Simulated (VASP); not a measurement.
# Ti3Tl (I4/mmm) in VASP: single point with PBEsol

Aim: the single point of Ti3Tl with PBEsol.

All numbers are computed with VASP 6.6.1; they aren't measurements. Logs are shortened: lines on timing, memory, paths and dates and some standing lists are left out, and cuts for length are marked.

**1. The cell of the first run**

It takes space group I4/mmm (No. 139, tetragonal). Conventional cell: a = 4.024 Å, b = 4.024 Å, c = 8.719 Å, α = 90.00°, β = 90.00°, γ = 90.00°. Ti (site symmetry -4m2) has 8 Ti at 2.85 to 2.97 Å and 4 Tl at 2.97 Å within 3.7 Å. Within 3.7 Å of Ti (site symmetry 4/mmm) lie 4 Tl at 2.85 Å and 8 Ti at 2.97 Å. Within 3.7 Å of Tl (site symmetry 4/mmm) lie 12 Ti at 2.85 to 2.97 Å.

**2. Single point, PBEsol**

INCAR reads:

```
PREC = Accurate
ENCUT = 520
EDIFF = 1E-7
ISMEAR = -1
SIGMA = 0.08
LREAL = F
LASPH = T
NELM = 80
ALGO = Normal
ISIF = 2
LWAVE = F
LCHARG = T
GGA = PS
LELF = T
LVHAR = T
NBANDS = 32
```

KPOINTS reads:

```
Automatic mesh
0
Gamma
  12 12 12
```

POSCAR reads:

```
Ti3Tl
1.0
   -2.0118703799      2.0118703799      4.3592929064
    2.0118703799     -2.0118703799      4.3592929064
    2.0118703799      2.0118703799     -4.3592929064
Ti Tl
3 1
Direct
    0.7500000000      0.2500000000      0.5000000000
    0.2500000000      0.7500000000      0.5000000000
    0.5000000000      0.5000000000      0.0000000000
    0.0000000000      0.0000000000      0.0000000000
```

Potentials or basis: VASP PAW PBE potentials, release 64 (Ti_sv, Tl_d).

On the command line:

```console
$ cat potpaw_PBE.64/Ti_sv/POTCAR potpaw_PBE.64/Tl_d/POTCAR > POTCAR
$ mpirun -np 1 vasp_std > vasp.out
```

OUTCAR:

```text
PREC = Accurate
   ENCUT = 520
   EDIFF = 1E-7
   ISMEAR = -1
   LREAL = F
   LASPH = T
   NELM = 80
   ISIF = 2
   GGA = PS

 ion  position               nearest neighbor table
   1  0.750  0.250  0.500-   2 2.85   2 2.85   2 2.85   2 2.85   4 2.97   4 2.97   4 2.97   4 2.97

   2  0.250  0.750  0.500-   1 2.85   1 2.85   1 2.85   1 2.85   4 2.97   4 2.97   4 2.97   4 2.97

   3  0.500  0.500  0.000-   4 2.85   4 2.85   4 2.85   4 2.85
   4  0.000  0.000  0.000-   3 2.85   3 2.85   3 2.85   3 2.85   2 2.97   1 2.97   2 2.97   1 2.97
                             1 2.97   1 2.97   2 2.97   2 2.97

  LATTYP: Found a body centered tetragonal cell.
 ALAT       =     4.0237407598
 C/A-ratio  =     2.1667861657

  Lattice vectors:

 A1 = (  -2.0118703799,   2.0118703799,   4.3592929064)
 A2 = (   2.0118703799,  -2.0118703799,   4.3592929064)
 A3 = (   2.0118703799,   2.0118703799,  -4.3592929064)

Analysis of symmetry for initial positions (statically):
=====================================================================
 Subroutine PRICEL returns:
 Original cell was already a primitive cell.

 Routine SETGRP: Setting up the symmetry group for a
 body centered tetragonal supercell.

 Subroutine GETGRP returns: Found 16 space group operations
 (whereof 16 operations were pure point group operations)
 out of a pool of 16 trial point group operations.

The static configuration has the point symmetry D_4h.

Analysis of symmetry for dynamics (positions and initial velocities):
=====================================================================
 Subroutine PRICEL returns:
 Original cell was already a primitive cell.

 Routine SETGRP: Setting up the symmetry group for a
 body centered tetragonal supercell.

 Subroutine GETGRP returns: Found 16 space group operations
 (whereof 16 operations were pure point group operations)
 out of a pool of 16 trial point group operations.

The dynamic configuration has the point symmetry D_4h.

 Subroutine INISYM returns: Found 16 space group operations
 (whereof 16 operations are pure point group operations),
 and found     1 'primitive' translations

----------------------------------------------------------------------------------------

                                     Primitive cell

  volume of cell :      70.5791

  direct lattice vectors                    reciprocal lattice vectors
    -2.011870380  2.011870380  4.359292906     0.000000000  0.248524957  0.114697500
     2.011870380 -2.011870380  4.359292906     0.248524957  0.000000000  0.114697500
     2.011870380  2.011870380 -4.359292906     0.248524957  0.248524957  0.000000000

  length of vectors
     5.205639201  5.205639201  5.205639201     0.273715493  0.273715493  0.351467365

  position of ions in fractional coordinates (direct lattice)
     0.750000000  0.250000000  0.500000000
     0.250000000  0.750000000  0.500000000
     0.500000000  0.500000000  0.000000000
     0.000000000  0.000000000  0.000000000

  ion indices of the primitive-cell ions
   primitive index   ion index
                 1           1
                 2           2
                 3           3
                 4           4

----------------------------------------------------------------------------------------

 KPOINTS: Automatic mesh

Automatic generation of k-mesh.
 Grid dimensions read from file:
 generate k-points for:   12   12   12

 Generating k-lattice:

  Cartesian coordinates                     Fractional coordinates (reciprocal lattice)
     0.000000000  0.020710413  0.009558125     0.083333333 -0.000000000  0.000000000
     0.020710413  0.000000000  0.009558125    -0.000000000  0.083333333  0.000000000
     0.020710413  0.020710413  0.000000000     0.000000000  0.000000000  0.083333333

  Length of vectors
     0.022809624  0.022809624  0.029288947

  Shift w.r.t. Gamma in fractional coordinates (k-lattice)
     0.000000000  0.000000000  0.000000000

 Subroutine IBZKPT returns following result:
 ===========================================

 Found    163 irreducible k-points:

 Following reciprocal coordinates:
            Coordinates               Weight
  0.000000  0.000000  0.000000      1.000000
  0.083333  0.000000 -0.000000      8.000000
  0.166667  0.000000 -0.000000      8.000000
  0.250000  0.000000 -0.000000      8.000000
  0.333333 -0.000000  0.000000      8.000000
  0.416667  0.000000 -0.000000      8.000000
[... 16 lines left out ...]
  0.500000  0.166667 -0.000000     16.000000
 -0.416667  0.166667  0.000000     16.000000
 [... further k-points ...]
   k-points           NKPTS =    163   k-points in BZ     NKDIM =    163   number of bands    NBANDS=     32
   number of dos      NEDOS =    301   number of ions     NIONS =      4
   total plane-waves  NPLWV =  64000
   dimension x,y,z NGX =    40 NGY =   40 NGZ =   40
   dimension x,y,z NGXF=    80 NGYF=   80 NGZF=   80
   ions per type =               3   1
   NGX,Y,Z   is equivalent  to a cutoff of  12.77, 12.77, 12.77 a.u.
   NGXF,Y,Z  is equivalent  to a cutoff of  25.55, 25.55, 25.55 a.u.
 SYSTEM =  unknown system
   PREC   = accura    normal or accurate (medium, high low for compatibility)
   ISTART =      0    job   : 0-new  1-cont  2-samecut
   ICHARG =      2    charge: 1-file 2-atom 10-const
   ISPIN  =      1    spin polarized calculation?
   LNONCOLLINEAR =      F non collinear calculations
   LSORBIT =      F    spin-orbit coupling
   LASPH  =      T    aspherical Exc in radial PAW
   ENCUT  =  520.0 eV  38.22 Ry    6.18 a.u.   9.68  9.68  9.68*2*pi/ulx,y,z
   NELM   =     80;   NELMIN=  2; NELMDL= -5     # of ELM steps
   EDIFF  = 0.1E-06   stopping-criterion for ELM
   LREAL  =      F    real-space projection
   EDIFFG = 0.1E-05   stopping-criterion for IOM
   NSW    =      0    number of steps for IOM
   IBRION =     -1    ionic relax: 0-MD 1-quasi-New 2-CG
   NFREE  =      0    steps in history (QN), initial steepest desc. (CG)
   ISIF   =      2    stress and relaxation
   ISYM   =      2    0-nonsym 1-usesym 2-fastsym
   POTIM  = 0.5000    time-step for ionic-motion
   TEBEG  =    0.0;   TEEND  =   0.0 temperature during run
   PSTRESS=    0.0 pullay stress
   NELECT =      49.0000    total number of electrons
   NUPDOWN=      -1.0000    fix difference up-down
   EMIN   =  10.00;   EMAX   =-10.00  energy-range for DOS
   EFERMI =   0.00;   METHOD = LEGACY
   ISMEAR =    -1;   SIGMA  =   0.08  broadening in eV -4-tet -1-fermi 0-gaus
   EFERMI_NEDOS =   21; number of points for ismear=-14 and -15
   IALGO  =     38    algorithm
   IMIX   =      4    mixing-type and parameters
     AMIX     =   0.40;   BMIX     =  1.00
     AMIX_MAG =   1.60;   BMIX_MAG =  1.00
  volume/ion in A,a.u.               =      17.64       119.07
  Fermi-wavevector in a.u.,A,eV,Ry     =   1.449600  2.739347 28.590468  2.101340
  Thomas-Fermi vector in A             =   2.567308
   LORBIT       =      0    0 simple, 1 ext, 2 COOP (PROOUT), +10 PAW based schemes
   GGA     = PS    functional components
   LHFCALC =     F    Hartree Fock is set to
   AEXX    =    0.0000 exact exchange contribution
   IVDW    =     0    specifies the selected vdW correction
   LEPSILON=     F    determine dielectric tensor
   LRPA    =     F    only Hartree local field effects (RPA)
 non-spin polarized calculation
  energy-cutoff  :      520.00
  volume of cell :       70.58
 maximum number of plane-waves:      1937
   NGX = 19   NGY = 19   NGZ = 19

 number of electron      49.0000001 magnetization

 Free energy of the ion-electron system (eV)
  ---------------------------------------------------
  ext. energy  EPLUGINS =         0.00000000
  ---------------------------------------------------
  free energy    TOTEN  =       -27.91337757 eV

  energy without entropy =      -27.83529676  energy(sigma->0) =      -27.87433716

 E-fermi :   9.0663     XC(G=0): -11.9275

 val. band max:        9.0661192864   @ k =   0.4167   0.2500  -0.0000
 cond. band min:       9.0671047422   @ k =  -0.1667  -0.2500   0.1667
 fundamental gap:      0.0009854558
 Fermi energy:         9.0663137291

 k-point     1 :       0.0000    0.0000    0.0000
  band No.  band energies     occupation
      1     -47.5173      2.00000
      2     -47.3980      2.00000
      3     -47.3147      2.00000
      4     -24.0089      2.00000
      5     -23.9617      2.00000
      6     -23.9617      2.00000
[... 24 lines left out ...]
     31      11.7396      0.00000
     32      11.7396      0.00000

 k-point     2 :       0.0833    0.0000   -0.0000
  band No.  band energies     occupation
      1     -47.5160      2.00000
      2     -47.3975      2.00000
      3     -47.3164      2.00000
      4     -24.0051      2.00000
      5     -23.9689      2.00000
      6     -23.9642      2.00000
[... 24 lines left out ...]
     31      11.6879      0.00000
     32      11.8838      0.00000

 k-point     3 :       0.1667    0.0000   -0.0000
  band No.  band energies     occupation
      1     -47.5125      2.00000
      2     -47.3955      2.00000
      3     -47.3217      2.00000
      4     -23.9982      2.00000
      5     -23.9806      2.00000
      6     -23.9693      2.00000
[... 24 lines left out ...]
     31      11.5532      0.00000
     32      11.9684      0.00000

 k-point     4 :       0.2500    0.0000   -0.0000
  band No.  band energies     occupation
      1     -47.5078      2.00000
      2     -47.3917      2.00000
      3     -47.3300      2.00000
      4     -24.0124      2.00000
      5     -23.9742      2.00000
      6     -23.9639      2.00000
[... 654 lines left out ...]
     31      11.1437      0.00000
     32      11.4278      0.00000

 k-point    23 :       0.5000    0.1667   -0.0000
  band No.  band energies     occupation
      1     -47.4974      2.00000
      2     -47.3671      2.00000
      3     -47.3639      2.00000
      4     -24.0464      2.00000
      5     -23.9939      2.00000
      6     -23.9120      2.00000
[... 24 lines left out ...]
     31      11.0800      0.00000
     32      11.2474      0.00000

 k-point    24 :      -0.4167    0.1667    0.0000
  band No.  band energies     occupation
      1     -47.4994      2.00000
      2     -47.3742      2.00000
      3     -47.3550      2.00000
      4     -24.0405      2.00000
      5     -23.9880      2.00000
      6     -23.9425      2.00000
[... 24 lines left out ...]
     31      11.1676      0.00000
     32      11.2791      0.00000

 [... further k-points ...]

------------------------ aborting loop because EDIFF is reached ----------------------------------------

  FORCE on cell =-STRESS in cart. coord.  units (eV):
  Direction    XX          YY          ZZ          XY          YZ          ZX
  --------------------------------------------------------------------------------------
  -------------------------------------------------------------------------------------
  Total       -0.0213136     -0.0213136     -0.0395771      0.0000000      0.0000000      0.0000000
  in kB       -0.4838295     -0.4838295     -0.8984180      0.0000000      0.0000000      0.0000000
  external PRESSURE =      -0.6220256 kB  Pullay stress =       0.0000000 kB

 VOLUME and BASIS-vectors are now :
 -----------------------------------------------------------------------------
  energy-cutoff  :      520.00
  volume of cell :       70.58
      direct lattice vectors                 reciprocal lattice vectors
    -2.011870380  2.011870380  4.359292906     0.000000000  0.248524957  0.114697500
     2.011870380 -2.011870380  4.359292906     0.248524957  0.000000000  0.114697500
     2.011870380  2.011870380 -4.359292906     0.248524957  0.248524957  0.000000000

 POSITION                                       TOTAL-FORCE (eV/Angst)
 -----------------------------------------------------------------------------------
     -0.00000      2.01187      2.17965         0.000000      0.000000     -0.000000
      2.01187     -0.00000      2.17965        -0.000000     -0.000000     -0.000000
      0.00000      0.00000      4.35929        -0.000000     -0.000000      0.000000
      0.00000      0.00000      0.00000        -0.000000     -0.000000      0.000000
 -----------------------------------------------------------------------------------
    total drift:                               -0.000000     -0.000000      0.000000

  FREE ENERGIE OF THE ION-ELECTRON SYSTEM (eV)
  ---------------------------------------------------
  free  energy   TOTEN  =       -27.9133775669 eV

  energy  without entropy=      -27.8352967557  energy(sigma->0) =      -27.87433716
```

Run time: 11 min. Hardware: 1 thread of Intel Xeon Platinum 8375C at 2.90GHz (Ice Lake), shared host; peak memory 0.46 GiB.

What came out:

| Quantity | Value |
| --- | --- |
| Free energy | -27.9134 eV |
| Pressure | -0.1 GPa |
| Band gap on the k mesh | zero (an odd number of electrons rules out a gap without spin polarisation) |

Levels at points of the mesh, in eV from the Fermi level:
```
           k point  band 22  band 23  band 24  band 25  band 26  band 27
(0.00, 0.00, 0.00)    -1.19    -0.81     0.02     0.31     0.34     0.34
(0.50, 0.00, 0.00)    -1.13    -0.74    -0.46     0.57     0.70     0.87
(0.50, 0.50, 0.00)    -1.49    -1.46    -0.30     0.00     0.30     0.50
(0.50, 0.50, 0.50)    -0.77    -0.77    -0.72     0.27     1.10     1.10
```

Caveat: the PAW data sets were made with another functional, which shifts forces and pressure a little; spin-orbit coupling is left out, which moves the levels of the heavy elements.
